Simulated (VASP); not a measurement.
# BaAlSiH (P3m1) in VASP: single point with LDA

Aim: the single point of BaAlSiH with LDA.

Program: VASP 6.6.1. These are calculated values, not measurements. Logs are shortened: lines on timing, memory, paths and dates and some standing lists are left out, and cuts for length are marked.

### Step 1. The structure

The structure is trigonal, space group P3m1 (No. 156). The conventional cell has a = 4.334 Å, b = 4.334 Å, c = 5.263 Å, α = 90.00°, β = 90.00°, γ = 120.00°. Around Ba (site symmetry 3m) lie 3 H at 2.60 Å. Al (site symmetry 3m) is surrounded by 1 H at 1.74 Å. Si (site symmetry 3m) is surrounded by 3 Al at 2.54 Å. Around H (site symmetry 3m) lie 1 Al at 1.74 Å.

The cell comes from a database or a generator and needn't be the stable form of this composition.

### Step 2. Single point, LDA

The input, INCAR:

```
SYSTEM = BaAlSiH
  PREC = Accurate
  ENCUT = 520
  EDIFF = 1E-7
  ISMEAR = 0
  SIGMA = 0.05
  LREAL = .FALSE.
  LASPH = .TRUE.
  NELM = 100
  ALGO = Normal
  ISIF = 2
  LWAVE = .FALSE.
  LCHARG = .FALSE.
  NBANDS = 17
```

The input, KPOINTS:

```
Automatic mesh
0
G
  9 9 6
  0 0 0
```

The input, POSCAR:

```
BaAlSiH
1.0
    4.3342275204      0.0000000000      0.0000000000
   -2.1671137602      3.7535511384      0.0000000000
    0.0000000000      0.0000000000      5.2625520000
Ba Al Si H
1 1 1 1
Direct
    1.0000000000      0.0000000000      0.0004360000
    0.6666666667      0.3333333333      0.4652480000
    0.3333333333      0.6666666667      0.5423070000
    0.6666666667      0.3333333333      0.1349100000
```

Potentials or basis: VASP PAW LDA potentials, release 64 (Ba_sv, Al, Si, H).

Run with:

```sh
cat potpaw_LDA.64/Ba_sv/POTCAR potpaw_LDA.64/Al/POTCAR potpaw_LDA.64/Si/POTCAR potpaw_LDA.64/H/POTCAR > POTCAR
mpirun -np 1 vasp_std > vasp.out
```

OUTCAR:

```text
SYSTEM = BaAlSiH
   PREC = Accurate
   ENCUT = 520
   EDIFF = 1E-7
   ISMEAR = 0
   LREAL = .FALSE.
   LASPH = .TRUE.
   NELM = 100
   ISIF = 2

 ion  position               nearest neighbor table
   1  0.000  0.000  0.000-   4 2.60   4 2.60   4 2.60   3 3.47   3 3.47   3 3.47   2 3.50   2 3.50
                             2 3.50   2 3.77   2 3.77   2 3.77   3 3.79   3 3.79   3 3.79
   2  0.667  0.333  0.465-   4 1.74   3 2.54   3 2.54   3 2.54   1 3.50   1 3.50   1 3.50   1 3.77
                             1 3.77   1 3.77
   3  0.333  0.667  0.542-   2 2.54   2 2.54   2 2.54   1 3.47   1 3.47   1 3.47   1 3.79   1 3.79
                             1 3.79
   4  0.667  0.333  0.135-   2 1.74   1 2.60   1 2.60   1 2.60

  LATTYP: Found a hexagonal cell.
 ALAT       =     4.3342275204
 C/A-ratio  =     1.2141845289

  Lattice vectors:

 A1 = (   4.3342275204,   0.0000000000,   0.0000000000)
 A2 = (  -2.1671137602,   3.7535511384,   0.0000000000)
 A3 = (   0.0000000000,   0.0000000000,   5.2625520000)

Analysis of symmetry for initial positions (statically):
=====================================================================
 Subroutine PRICEL returns:
 Original cell was already a primitive cell.

 Routine SETGRP: Setting up the symmetry group for a
 hexagonal supercell.

 Subroutine GETGRP returns: Found  6 space group operations
 (whereof  6 operations were pure point group operations)
 out of a pool of 24 trial point group operations.

The static configuration has the point symmetry C_3v.

Analysis of symmetry for dynamics (positions and initial velocities):
=====================================================================
 Subroutine PRICEL returns:
 Original cell was already a primitive cell.

 Routine SETGRP: Setting up the symmetry group for a
 hexagonal supercell.

 Subroutine GETGRP returns: Found  6 space group operations
 (whereof  6 operations were pure point group operations)
 out of a pool of 24 trial point group operations.

The dynamic configuration has the point symmetry C_3v.

 Subroutine INISYM returns: Found  6 space group operations
 (whereof  6 operations are pure point group operations),
 and found     1 'primitive' translations

----------------------------------------------------------------------------------------

                                     Primitive cell

  volume of cell :      85.6151

  direct lattice vectors                    reciprocal lattice vectors
     4.334227520  0.000000000  0.000000000     0.230721621  0.133207190  0.000000000
    -2.167113760  3.753551138  0.000000000     0.000000000  0.266414380  0.000000000
     0.000000000  0.000000000  5.262552000     0.000000000  0.000000000  0.190021875

  length of vectors
     4.334227520  4.334227520  5.262552000     0.266414380  0.266414380  0.190021875

  position of ions in fractional coordinates (direct lattice)
     0.000000000  0.000000000  0.000436000
     0.666666667  0.333333333  0.465248000
     0.333333333  0.666666667  0.542307000
     0.666666667  0.333333333  0.134910000

  ion indices of the primitive-cell ions
   primitive index   ion index
                 1           1
                 2           2
                 3           3
                 4           4

----------------------------------------------------------------------------------------

 KPOINTS: Automatic mesh

Automatic generation of k-mesh.
 Grid dimensions read from file:
 generate k-points for:    9    9    6

 Generating k-lattice:

  Cartesian coordinates                     Fractional coordinates (reciprocal lattice)
     0.025635736  0.014800799  0.000000000     0.111111111  0.000000000  0.000000000
     0.000000000  0.029601598  0.000000000     0.000000000  0.111111111  0.000000000
     0.000000000  0.000000000  0.031670313     0.000000000  0.000000000  0.166666667

  Length of vectors
     0.029601598  0.029601598  0.031670313

  Shift w.r.t. Gamma in fractional coordinates (k-lattice)
     0.000000000  0.000000000  0.000000000

 Subroutine IBZKPT returns following result:
 ===========================================

 Found     62 irreducible k-points:

 Following reciprocal coordinates:
            Coordinates               Weight
  0.000000  0.000000  0.000000      1.000000
  0.111111  0.000000  0.000000      6.000000
  0.222222  0.000000  0.000000      6.000000
  0.333333  0.000000  0.000000      6.000000
  0.444444  0.000000  0.000000      6.000000
  0.111111  0.111111  0.000000      6.000000
[... 16 lines left out ...]
  0.222222  0.111111  0.166667     12.000000
 -0.111111  0.333333  0.166667     12.000000
 [... further k-points ...]
   k-points           NKPTS =     62   k-points in BZ     NKDIM =     62   number of bands    NBANDS=     17
   number of dos      NEDOS =    301   number of ions     NIONS =      4
   total plane-waves  NPLWV =  40960
   dimension x,y,z NGX =    32 NGY =   32 NGZ =   40
   dimension x,y,z NGXF=    64 NGYF=   64 NGZF=   80
   ions per type =               1   1   1   1
   NGX,Y,Z   is equivalent  to a cutoff of  12.27, 12.27, 12.64 a.u.
   NGXF,Y,Z  is equivalent  to a cutoff of  24.55, 24.55, 25.27 a.u.
 SYSTEM =  BaAlSiH
   PREC   = accura    normal or accurate (medium, high low for compatibility)
   ISTART =      0    job   : 0-new  1-cont  2-samecut
   ICHARG =      2    charge: 1-file 2-atom 10-const
   ISPIN  =      1    spin polarized calculation?
   LNONCOLLINEAR =      F non collinear calculations
   LSORBIT =      F    spin-orbit coupling
   LASPH  =      T    aspherical Exc in radial PAW
   ENCUT  =  520.0 eV  38.22 Ry    6.18 a.u.   8.06  8.06  9.78*2*pi/ulx,y,z
   NELM   =    100;   NELMIN=  2; NELMDL= -5     # of ELM steps
   EDIFF  = 0.1E-06   stopping-criterion for ELM
   LREAL  =      F    real-space projection
   EDIFFG = 0.1E-05   stopping-criterion for IOM
   NSW    =      0    number of steps for IOM
   IBRION =     -1    ionic relax: 0-MD 1-quasi-New 2-CG
   NFREE  =      0    steps in history (QN), initial steepest desc. (CG)
   ISIF   =      2    stress and relaxation
   ISYM   =      2    0-nonsym 1-usesym 2-fastsym
   POTIM  = 0.5000    time-step for ionic-motion
   TEBEG  =    0.0;   TEEND  =   0.0 temperature during run
   PSTRESS=    0.0 pullay stress
   NELECT =      18.0000    total number of electrons
   NUPDOWN=      -1.0000    fix difference up-down
   EMIN   =  10.00;   EMAX   =-10.00  energy-range for DOS
   EFERMI =   0.00;   METHOD = LEGACY
   ISMEAR =     0;   SIGMA  =   0.05  broadening in eV -4-tet -1-fermi 0-gaus
   EFERMI_NEDOS =   21; number of points for ismear=-14 and -15
   IALGO  =     38    algorithm
   IMIX   =      4    mixing-type and parameters
     AMIX     =   0.40;   BMIX     =  1.00
     AMIX_MAG =   1.60;   BMIX_MAG =  1.00
  volume/ion in A,a.u.               =      21.40       144.44
  Fermi-wavevector in a.u.,A,eV,Ry     =   0.973454  1.839562 12.893058  0.947613
  Thomas-Fermi vector in A             =   2.103835
   LORBIT       =      0    0 simple, 1 ext, 2 COOP (PROOUT), +10 PAW based schemes
   GGA     = CA    functional components
   LHFCALC =     F    Hartree Fock is set to
   AEXX    =    0.0000 exact exchange contribution
   IVDW    =     0    specifies the selected vdW correction
   LEPSILON=     F    determine dielectric tensor
   LRPA    =     F    only Hartree local field effects (RPA)
 non-spin polarized calculation
 Gauss-broadening in eV      SIGMA  =   0.05
  energy-cutoff  :      520.00
  volume of cell :       85.62
 maximum number of plane-waves:      2319
   NGX = 17   NGY = 17   NGZ = 19

 number of electron      18.0000002 magnetization

 Free energy of the ion-electron system (eV)
  ---------------------------------------------------
  ext. energy  EPLUGINS =         0.00000000
  ---------------------------------------------------
  free energy    TOTEN  =       -17.78583852 eV

  energy without entropy =      -17.78583852  energy(sigma->0) =      -17.78583852

 E-fermi :   3.7975     XC(G=0):  -9.3455

 val. band max:        3.5206065354   @ k =   0.0000   0.0000   0.5000
 cond. band min:       4.1409377088   @ k =   0.0000   0.4444   0.1667
 fundamental gap:      0.6203311734
 Fermi energy:         3.7974829360

 k-point     1 :       0.0000    0.0000    0.0000
  band No.  band energies     occupation
      1     -23.7847      2.00000
      2      -9.1895      2.00000
      3      -8.8182      2.00000
      4      -8.8182      2.00000
      5      -5.2054      2.00000
      6      -0.5202      2.00000
[... 9 lines left out ...]
     16       7.8261      0.00000
     17       7.9212      0.00000

 k-point     2 :       0.1111    0.0000    0.0000
  band No.  band energies     occupation
      1     -23.7790      2.00000
      2      -9.1744      2.00000
      3      -8.9132      2.00000
      4      -8.8341      2.00000
      5      -5.0522      2.00000
      6      -0.5872      2.00000
[... 9 lines left out ...]
     16       8.0235      0.00000
     17       8.2244      0.00000

 k-point     3 :       0.2222    0.0000    0.0000
  band No.  band energies     occupation
      1     -23.7646      2.00000
      2      -9.1616      2.00000
      3      -9.1084      2.00000
      4      -8.8739      2.00000
      5      -4.6367      2.00000
      6      -0.8703      2.00000
[... 9 lines left out ...]
     16       8.9628      0.00000
     17       9.0802      0.00000

 k-point     4 :       0.3333    0.0000    0.0000
  band No.  band energies     occupation
      1     -23.7481      2.00000
      2      -9.3686      2.00000
      3      -9.0815      2.00000
      4      -8.9184      2.00000
      5      -4.0443      2.00000
      6      -1.4341      2.00000
[... 9 lines left out ...]
     16      10.1130      0.00000
     17      10.4998      0.00000

 k-point     5 :       0.4444    0.0000    0.0000
  band No.  band energies     occupation
      1     -23.7372      2.00000
      2      -9.5047      2.00000
      3      -9.0510      2.00000
      4      -8.9470      2.00000
      5      -3.4152      2.00000
      6      -2.0964      2.00000
[... 9 lines left out ...]
     16      10.9479      0.00000
     17      11.8000      0.00000

 k-point     6 :       0.1111    0.1111    0.0000
  band No.  band energies     occupation
      1     -23.7690      2.00000
      2      -9.1514      2.00000
      3      -9.0584      2.00000
      4      -8.8703      2.00000
      5      -4.7686      2.00000
      6      -0.7588      2.00000
[... 9 lines left out ...]
     16       8.1837      0.00000
     17       8.7072      0.00000

 k-point     7 :       0.2222    0.1111    0.0000
  band No.  band energies     occupation
      1     -23.7535      2.00000
      2      -9.2739      2.00000
      3      -9.0964      2.00000
      4      -8.9316      2.00000
      5      -4.2664      2.00000
      6      -1.1623      2.00000
[... 9 lines left out ...]
     16       8.9847      0.00000
     17      10.0243      0.00000

 k-point     8 :       0.3333    0.1111    0.0000
  band No.  band energies     occupation
      1     -23.7398      2.00000
      2      -9.4356      2.00000
      3      -9.0590      2.00000
      4      -8.9856      2.00000
      5      -3.6417      2.00000
      6      -1.7593      2.00000
[... 9 lines left out ...]
     16      10.1856      0.00000
     17      10.7961      0.00000
[... 203 lines left out ...]
      1     -23.7475      2.00000
      2      -9.3616      2.00000
      3      -9.1123      2.00000
      4      -8.9158      2.00000
      5      -3.9761      2.00000
      6      -1.5722      2.00000
[... 9 lines left out ...]
     16      10.1871      0.00000
     17      10.3725      0.00000

 k-point    20 :       0.4444    0.0000    0.1667
  band No.  band energies     occupation
      1     -23.7367      2.00000
      2      -9.4912      2.00000
      3      -9.0794      2.00000
      4      -8.9442      2.00000
      5      -3.5208      2.00000
      6      -1.9023      2.00000
[... 9 lines left out ...]
     16      10.4434      0.00000
     17      11.1236      0.00000

 k-point    21 :       0.0000    0.4444    0.1667
  band No.  band energies     occupation
      1     -23.7367      2.00000
      2      -9.4929      2.00000
      3      -9.0779      2.00000
      4      -8.9442      2.00000
      5      -3.4423      2.00000
      6      -2.1048      2.00000
[... 9 lines left out ...]
     16      10.8248      0.00000
     17      11.3971      0.00000

 k-point    22 :       0.1111    0.1111    0.1667
  band No.  band energies     occupation
      1     -23.7683      2.00000
      2      -9.2025      2.00000
      3      -9.0495      2.00000
      4      -8.8680      2.00000
      5      -4.6404      2.00000
      6      -0.8643      2.00000
[... 9 lines left out ...]
     16       8.2161      0.00000
     17       9.3224      0.00000

 k-point    23 :       0.2222    0.1111    0.1667
  band No.  band energies     occupation
      1     -23.7529      2.00000
      2      -9.2654      2.00000
      3      -9.1333      2.00000
      4      -8.9284      2.00000
      5      -4.2149      2.00000
      6      -1.0701      2.00000
[... 9 lines left out ...]
     16       9.0261      0.00000
     17       9.9472      0.00000

 k-point    24 :      -0.1111    0.3333    0.1667
  band No.  band energies     occupation
      1     -23.7529      2.00000
      2      -9.2711      2.00000
      3      -9.1276      2.00000
      4      -8.9287      2.00000
      5      -4.1885      2.00000
      6      -1.2534      2.00000
[... 9 lines left out ...]
     16       9.2894      0.00000
     17      10.2190      0.00000

 [... further k-points ...]

------------------------ aborting loop because EDIFF is reached ----------------------------------------

  FORCE on cell =-STRESS in cart. coord.  units (eV):
  Direction    XX          YY          ZZ          XY          YZ          ZX
  --------------------------------------------------------------------------------------
  -------------------------------------------------------------------------------------
  Total       -1.6701635     -1.6701635     -1.6456159     -0.0000000      0.0000000     -0.0000000
  in kB      -31.2549725    -31.2549725    -30.7955960     -0.0000000      0.0000000     -0.0000000
  external PRESSURE =     -31.1018470 kB  Pullay stress =       0.0000000 kB

 VOLUME and BASIS-vectors are now :
 -----------------------------------------------------------------------------
  energy-cutoff  :      520.00
  volume of cell :       85.62
      direct lattice vectors                 reciprocal lattice vectors
     4.334227520  0.000000000  0.000000000     0.230721621  0.133207190  0.000000000
    -2.167113760  3.753551138  0.000000000     0.000000000  0.266414380  0.000000000
     0.000000000  0.000000000  5.262552000     0.000000000  0.000000000  0.190021875

 POSITION                                       TOTAL-FORCE (eV/Angst)
 -----------------------------------------------------------------------------------
      0.00000      0.00000      0.00229        -0.000000      0.000000      0.028179
      2.16711      1.25118      2.44839        -0.000000      0.000000      0.036527
     -0.00000      2.50237      2.85392         0.000000     -0.000000      0.016289
      2.16711      1.25118      0.70997        -0.000000      0.000000     -0.080995
 -----------------------------------------------------------------------------------
    total drift:                                0.000000     -0.000000     -0.000124

  FREE ENERGIE OF THE ION-ELECTRON SYSTEM (eV)
  ---------------------------------------------------
  free  energy   TOTEN  =       -17.7858385241 eV

  energy  without entropy=      -17.7858385241  energy(sigma->0) =      -17.78583852
```

Wall time 57 s (1 thread of Intel Xeon Platinum 8488C (Sapphire Rapids), shared host); peak memory 0.24 GiB.

Results:

| Property | Result |
| --- | --- |
| Free energy | -17.7858 eV |
| Pressure | -3.1 GPa |
| Largest force | 0.081 eV/Å |
| Band gap on the k mesh | 0.62 eV, indirect (least direct gap 1.15 eV) |

Forces on the atoms (eV/Å):
```
Ba   0.000  0.000  0.028
Al   0.000  0.000  0.037
Si   0.000  0.000  0.016
H    0.000  0.000 -0.081
```

Caveat: spin-orbit coupling is left out, which moves the levels of the heavy elements; an odd mesh through Γ misses points on the zone boundary, where band edges often lie.
